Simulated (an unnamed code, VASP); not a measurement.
# KCeS2: VASP beside the unnamed code

Aim: how closely do two programs agree when they are given the same cell, functional and k mesh?

Program: the unnamed code. Level of theory: plane waves, with VASP 6.6.1 beside it; single point at PBE, DFT+U and single point at PBE, DFT+U, spin-orbit coupling. Results are calculated unless marked as measured.

In doubt: a part-filled 4f shell, where there is one, can sit in one of many states, so energies may not be the lowest and differences between runs may mislead; derivatives with an open 4f shell can jump between states, which bears on forces and vibrations.

### 1. The starting structure

It takes space group R-3m (No. 166, trigonal). Conventional cell: a = 4.236 Å, b = 4.236 Å, c = 21.975 Å, α = 90.00°, β = 90.00°, γ = 120.00°. K has 6 S at 3.25 Å nearest. Nearest to Ce lie 6 S at 2.88 Å. Nearest to S lie 3 Ce at 2.88 Å and 3 K at 3.25 Å. Farther neighbours and most contacts between anions are not listed.

### 2. The unnamed code: single point, PBE, DFT+U

The unnamed code runs on its default PAW (the set named soft_2) files.

With cell and atoms fixed, the geometry can't cause a difference; cores, projectors, grids and the points listed under the comparison can.

input.yaml

```yaml
crystal:
  lattice:
    - [2.1179186841, 1.2227809224, 7.3250765712]
    - [-2.1179186841, 1.2227809224, 7.3250765712]
    - [0.0, -2.4455618448, 7.3250765712]
  atoms:
    - { symbol: K, position: [0.5, 0.5, 0.5] }
    - { symbol: Ce, position: [0.0, 0.0, 0.0], spin: 1.0 }
    - { symbol: S, position: [0.26388192, 0.26388192, 0.26388192] }
    - { symbol: S, position: [0.73611808, 0.73611808, 0.73611808] }
hamiltonian:
  xc: pbe
  pseudopotentials: { kind: paw }
  hubbard: { sites: [{ species: Ce, l: f, u_eff: 6.0 }] }
magnetization:
  spin_polarized: true
kpoints:
  mp_grid: { grid: [6, 6, 6] }
scf:
  occupations: { method: fermi_dirac, width: 0.02 }
  n_extra_bands: 7
output:
  forces: true
  stress: true
  eigenvalues: true
```

On the command line:

```bash
> dft run input.yaml --threads 2 --pin off --max-ram 4608MiB --backend cpu --events-out ev --progress --plain --runs-dir out
```

Numbers of over 12 decimals in the logs are rounded to 6 here.

The program printed:

```text
basis.fft_grid_basis auto: the FFT boxes are laid along the combinations [[1, 0, -1], [0, 1, -1], [0, 0, 1]] of the cell's own vectors, 4.236, 4.236 and 7.723 Å long. The dense box has 30×30×54 points. Along the cell's own vectors, as sized, it would have 54×54×54, 3.24 times as many. Of the 12 symmetry operations that the crystal satisfies within crystal.symmetry.tolerance (time reversal apart; of a slab, those that [...]
K: projections on atomic orbitals take those of the free atom [Ne] 3s2 3p6 4s1, of charge +0.00 (hamiltonian.pseudopotentials.projection_atoms); the dataset's partial waves leave at most 2.3e-7 of an orbital's norm unspanned inside its sphere
Ce: projections on atomic orbitals take those of the free atom [Kr 4d10] 4f1 5s2 5p6 5d1 6s2, of charge +0.00 (hamiltonian.pseudopotentials.projection_atoms); the dataset's partial waves leave at most 1.4e-5 of an orbital's norm unspanned inside its sphere
S: projections on atomic orbitals take those of the free atom [Ne] 3s2 3p4, of charge +0.00 (hamiltonian.pseudopotentials.projection_atoms); the dataset's partial waves leave at most 1.6e-7 of an orbital's norm unspanned inside its sphere
scf.n_extra_bands = 7 over 17 filled bands (N_el = 33.0): the run solves 24 bands
Engine: dft, aarch64-unknown-linux-gnu
Pseudopotentials: kind: paw
Pseudopotential: K, paw, valence charge 9, recommended cutoff 420 eV (normal), K.paw
Pseudopotential: Ce, paw, valence charge 12, recommended cutoff 420 eV (normal), Ce.paw
Pseudopotential: S, paw, valence charge 6, recommended cutoff 420 eV (normal), S.paw
Functional definition: PBE
  parameter kappa = 0.804
  parameter beta = 0.066725
  exchange = pbe_x(kappa = kappa, mu = beta*pi^2/3)
  correlation = pbe_c(beta = beta)
Crystal: 4 atoms, lattice volume = 113.821 Å³
Basis set: ecut = 420 eV, 2209 PW (Γ), FFT grids on a1−a3, a2−a3, a3, exchange–correlation on 60×60×108 points (8 copies of the dense FFT grid, shifted against one another)
Bands: 32, of which v1, the nominal top of the filled ones, is band 17 counted from 1 (16 counted from 0)
Symmetry: 12 space group operations
Space group: R-3m (ITA 166), of the structure as read, at distance tolerance 4.8e-5 Å
Magnetic group: BNS 166.97 (UNI 1327), of the structure as read, at distance tolerance 4.8e-5 Å
k-points: 32 of 216
Non-local potential: K, projectors of the file, l = 0: 3, l = 1: 2, l = 2: 2
Non-local potential: Ce, projectors of the file, l = 0: 3, l = 1: 2, l = 2: 2, l = 3: 3
Non-local potential: S, projectors of the file, l = 0: 2, l = 1: 2, l = 2: 2
PAW form: soft (Blöchl's): semilocal exchange-correlation on the pseudo side does not see the compensation charge
PAW one-centre angular grid: K, 110 points (default); XC on 64 Gauss nodes
PAW one-centre angular grid: Ce, 590 points (default); XC on 64 Gauss nodes
PAW one-centre angular grid: S, 110 points (default); XC on 64 Gauss nodes
Initial density: superposition of atomic densities (chi_scale 0.1, normalization cell, long waves kept (reshape's long-wave potential 0.06 eV rms))
Initial wavefunctions: pseudopotential atomic-orbital guess
Functional: x = pbe(κ = 0.804, μ = 0.219515), c = pbe(β = 0.066725)
SCF iter   1: F=—  HF=-9925.032848 eV  |F-HF|=—  |Δ(HF+E_count)|=         —  Δρ=5.81e-2 (↑2.20e-2 ↓5.81e-2)  dr2=2.93e0  dr2_m=5.37e-1  M=1.000 μB ∫|m|=1.022 μB  β_m=0.30  ethr=3.10e-3  ⟨swp⟩=6.3  Hψ=10224  notcnv=0  defer=18
preconditioner: auto → Resta (q_TF=auto, 2.220 Å⁻¹)  ε∞=2.8  [insulator: Δε(μ)=1.624 eV  Ē_g=13.954 eV  σ=0.020 eV  W_gap=0.81  n_scr=22 (ndim 8)  ℏωp=18.7 eV  f_vac=0.001  D(μ)=0.42/eV (n_scr^D=0)  ε∞_Penn≈2.8]
spin=Collinear: Resta preconditioning applied to the charge; magnetization (m = ρ↑ − ρ↓) channel mixes plain (no charge-response kernel on spin).
SCF iter   2: F=—  HF=-9924.391741 eV  |F-HF|=—  |Δ(HF+E_count)|=   6.41e-1  Δρ=4.07e-2 (↑1.49e-2 ↓4.07e-2)  dr2=1.20e0  dr2_m=2.87e-1  M=1.000 μB ∫|m|=1.024 μB  β_m=0.58  ethr=3.10e-3  ⟨swp⟩=4.0  Hψ=4638  notcnv=0
preconditioner: auto → Kerker (q_TF=auto, 2.220 Å⁻¹)  [metal: Δε(μ)=0.057 eV  Ē_g=12.766 eV  σ=0.020 eV  W_gap=0.49  n_scr=22 (ndim 8)  ℏωp=18.7 eV  f_vac=0.001  D(μ)=1.07/eV (n_scr^D=2)]
spin=Collinear: Kerker preconditioning applied to the charge; magnetization (m = ρ↑ − ρ↓) channel mixes plain (no charge-response kernel on spin).
SCF iter   3: F=—  HF=-9924.136911 eV  |F-HF|=—  |Δ(HF+E_count)|=   2.55e-1  Δρ=5.16e-3 (↑3.91e-3 ↓5.16e-3)  dr2=4.97e-2  dr2_m=5.00e-3  M=1.000 μB ∫|m|=1.022 μB  β_m=0.76  ethr=3.10e-3  ⟨swp⟩=4.1  Hψ=5331  notcnv=0
SCF iter   4: F=—  HF=-9924.170043 eV  |F-HF|=—  |Δ(HF+E_count)|=   3.31e-2  Δρ=1.41e-3 (↑1.41e-3 ↓9.40e-4)  dr2=1.18e-2  dr2_m=1.85e-4  M=1.000 μB ∫|m|=1.034 μB  β_m=0.88  ethr=1.51e-4  ⟨swp⟩=2.7  Hψ=4616  notcnv=0
SCF iter   5: F=—  HF=-9924.175205 eV  |F-HF|=—  |Δ(HF+E_count)|=   5.16e-3  Δρ=4.29e-4 (↑4.29e-4 ↓3.77e-4)  dr2=1.41e-3  dr2_m=1.14e-5  M=1.000 μB ∫|m|=1.041 μB  β_m=0.94  ethr=3.59e-5  ⟨swp⟩=2.8  Hψ=4426  notcnv=0
SCF iter   6: F=—  HF=-9924.176440 eV  |F-HF|=—  |Δ(HF+E_count)|=   1.23e-3  Δρ=1.26e-4 (↑1.26e-4 ↓1.20e-4)  dr2=3.38e-4  dr2_m=3.10e-7  M=1.000 μB ∫|m|=1.046 μB  β_m=0.97  ethr=4.29e-6  ⟨swp⟩=2.0  Hψ=3777  notcnv=0
SCF iter   7: F=—  HF=-9924.176567 eV  |F-HF|=—  |Δ(HF+E_count)|=   1.27e-4  Δρ=6.02e-5 (↑6.02e-5 ↓5.85e-5)  dr2=6.94e-5  dr2_m=5.85e-8  M=1.000 μB ∫|m|=1.047 μB  β_m=0.98  ethr=1.02e-6  ⟨swp⟩=2.0  Hψ=3668  notcnv=0
Bands: 24, of which v1, the nominal top of the filled ones, is band 17 counted from 1 (16 counted from 0)
Initial density: handed on by an earlier stage of this run
SCF iter   1: F=—  HF=-9924.220690 eV  |F-HF|=—  |Δ(HF+E_count)|=         —  Δρ=1.27e-2 (↑1.27e-2 ↓2.36e-4)  dr2=3.87e-2  dr2_m=4.33e-2  M=1.000 μB ∫|m|=1.093 μB  ethr=3.03e-6  ⟨swp⟩=9.1  Hψ=10345  notcnv=0  defer=10
iteration 1: the SCF starts in the orbital order of the open f shells that the search before it chose, by its bands or by converging an SCF in each of two, with that order's moments; no other order was found more than 0.2 meV higher (one found slightly lower counts as degenerate)
preconditioner: auto → Resta (q_TF=auto, 2.220 Å⁻¹)  ε∞=3.7  [insulator: Δε(μ)=1.614 eV  Ē_g=11.340 eV  σ=0.020 eV  W_gap=1.00  n_scr=22 (ndim 8)  ℏωp=18.7 eV  f_vac=0.033  D(μ)=0.00/eV (n_scr^D=0)  ε∞_Penn≈3.7]
spin=Collinear: Resta preconditioning applied to the charge; magnetization (m = ρ↑ − ρ↓) channel mixes plain (no charge-response kernel on spin).
SCF iter   2: F=—  HF=-9924.229145 eV  |F-HF|=—  |Δ(HF+E_count)|=   8.46e-3  Δρ=9.62e-4 (↑7.71e-4 ↓9.62e-4)  dr2=3.96e-3  dr2_m=2.75e-4  M=1.000 μB ∫|m|=1.090 μB  β_m=0.30  ethr=3.03e-6  ⟨swp⟩=4.4  Hψ=5355  notcnv=0
SCF iter   3: F=—  HF=-9924.228542 eV  |F-HF|=—  |Δ(HF+E_count)|=   6.03e-4  Δρ=6.65e-4 (↑4.44e-4 ↓6.65e-4)  dr2=1.04e-3  dr2_m=1.53e-4  M=1.000 μB ∫|m|=1.090 μB  β_m=0.47  ethr=3.03e-6  ⟨swp⟩=3.1  Hψ=2582  notcnv=0  defer=1
SCF iter   4: F=—  HF=-9924.228485 eV  |F-HF|=—  |Δ(HF+E_count)|=   5.75e-5  Δρ=2.45e-4 (↑1.04e-4 ↓2.45e-4)  dr2=2.78e-5  dr2_m=2.32e-5  M=1.000 μB ∫|m|=1.090 μB  β_m=0.72  ethr=3.03e-6  ⟨swp⟩=2.4  Hψ=2486  notcnv=0  defer=1
SCF iter   5: F=—  HF=-9924.228522 eV  |F-HF|=—  |Δ(HF+E_count)|=   3.71e-5  Δρ=1.83e-5 (↑1.83e-5 ↓1.71e-5)  dr2=3.99e-7  dr2_m=2.07e-7  M=1.000 μB ∫|m|=1.090 μB  β_m=0.85  ethr=8.43e-8  ⟨swp⟩=2.0  Hψ=2749  notcnv=0  defer=1
SCF iter   6: F=—  HF=-9924.228523 eV  |F-HF|=—  |Δ(HF+E_count)|=   1.12e-6  Δρ=7.53e-6 (↑7.53e-6 ↓4.04e-6)  dr2=5.18e-8  dr2_m=2.02e-8  M=1.000 μB ∫|m|=1.090 μB  β_m=0.93  ethr=3.03e-10  ⟨swp⟩=7.7  Hψ=7942  notcnv=0
SCF iter   7: F=—  HF=-9924.228524 eV  |F-HF|=—  |Δ(HF+E_count)|=   6.09e-7  Δρ=5.03e-6 (↑5.03e-6 ↓2.02e-6)  dr2=1.11e-8  dr2_m=1.02e-8  M=1.000 μB ∫|m|=1.090 μB  β_m=0.96  ethr=1.57e-10  ⟨swp⟩=5.5  Hψ=6226  notcnv=0
SCF iter   8: F=-9924.228524 eV  HF=-9924.228524 eV  |F-HF|=2.10e-8  |Δ(HF+E_count)|=   6.19e-7  Δρ=2.75e-6 (↑2.75e-6 ↓1.75e-6)  dr2=1.90e-8  dr2_m=1.98e-9  M=1.000 μB ∫|m|=1.090 μB  ethr=3.37e-11  ⟨swp⟩=6.1  Hψ=6624  notcnv=0
SCF 1 converged in 8 iterations: F = -9924.228524 eV  dr2 = 1.90e-8
  greatest PAW one-centre occupation: 0.987 electrons in one spin orbital (limit 2), on the K atom at site 0 (counted from 0), in its partial waves of l = 0
SCF converged after 15 iterations (7 of them in the search for the orbital order of the open f shells)
Magnetization: 1.0000 μB (17.0000 up, 16.0000 down)
Absolute magnetization: 1.0706 μB (∫|ρ↑−ρ↓|, with the PAW one-centre terms)
Spin contamination: 0.0012 ħ² per cell (⟨S²⟩ above its minimum at these occupations)
Per-site moments (μB) at R_I (Å): [(-0.000567736, 1.339493), (0.976708, 1.189123), (-0.011254, 1.189123), (-0.011254, 1.189123)]
Free energy (F): -9924.228524 eV
Harris-Foulkes:  -9924.228524 eV  (|F-HF|=2.10e-8)
Internal energy: -9924.228524 eV  (E = F + TS)
E sigma→0 (E₀):  -9924.228524 eV
Fermi energy:    6.721647 eV
--- Per-component energies (eV) ---
  E_band       = -166.447396
  E_kinetic    = 836.966719
  E_local      = -1370.151755  (includes V_loc(G=0)·N_el)
  E_nonlocal   = 31.156985
  E_hartree    = 465.165638
  E_xc         = -553.249436
  E_vxc        = -588.168231  (∫ρ·V_xc dr)
  E_hubbard    = 0.320538  (on-site DFT+U / exact-exchange correction)
  E_vhub       = -2.673751  (the Hubbard potential's part of the band-sum identity)
  E_paw        = -7462.336805  (= ΣΔE_a)
  E_vpaw       = -3.909837  (= ΣTr[D̂ρ^β])
  E_aug_tail   = 0.000000  (compensation charges beyond the density's cutoff)
  E_ewald      = -1872.100407
  E_smearing   = -0.000000  (= −TS)
  E_closure    = -0.000000  (closes the sum)
  Σ components = -9924.228524   (vs F -9924.228524, Δ=0.00e0)
--- Forces (eV/Å), atoms counted from 1 ---
  atom   1  K      0.00000000     0.00000000     0.00000000
  atom   2  Ce    -0.00000000     0.00000000    -0.00000000
  atom   3  S     -0.00000000     0.00000000    -0.12843817
  atom   4  S      0.00000000    -0.00000000     0.12843817
  max |Σ_I F_I| component: 2.35e-29 eV/Å
--- Stress (GPa, compression-positive) ---
        1.142407       0.000000      -0.000000
        0.000000       1.142407       0.000000
       -0.000000       0.000000       1.047875
  P = ⅓ Tr σ = 1.1109 GPa (11.109 kbar)
--- Band table (eV; the first three rows and the last of 64) ---
  k-point 0 ↑: bands = [... 13 lower, 3.9706, 5.3341, 5.5207, 5.5207, 8.9809, 8.9809, 9.4873, 9.5173, ... 3 higher]
  k-point 1 ↑: bands = [... 13 lower, 4.0864, 4.7887, 5.3225, 5.3897, 8.8213, 9.3878, 9.6449, 10.0697, ... 3 higher]
  k-point 2 ↑: bands = [... 13 lower, 4.2274, 4.3956, 5.1210, 5.1544, 8.4994, 9.8899, 10.0462, 10.0878, ... 3 higher]
  k-point 31 ↓: bands = [... 13 lower, 4.5751, 5.4231, 5.4231, 9.2558, 9.2558, 9.6046, 10.4748, 10.9243, ... 3 higher]
Occupation matrices written to <dir>
```

Run time: 24 s. Hardware: 2 threads of Arm Neoverse V2, shared host; peak memory 0.52 GiB.

The run ends at a pressure of 1.11 GPa, with forces up to 0.13 eV/Å.

(Part 1 of 3 ends here.)

[Lines on the potential files, build, host, timing and source positions are cut from VASP's logs without a mark.]

[Logs are printed without paths, hosts, clocks, repeated set-up lines and the standing remarks that a program may print on its own settings, such as how far it seeks lower states.]

[Hosts, paths, dates, database ids (printed as entryN), source tags and the programs' standing remarks are cut or masked in the printed files.]
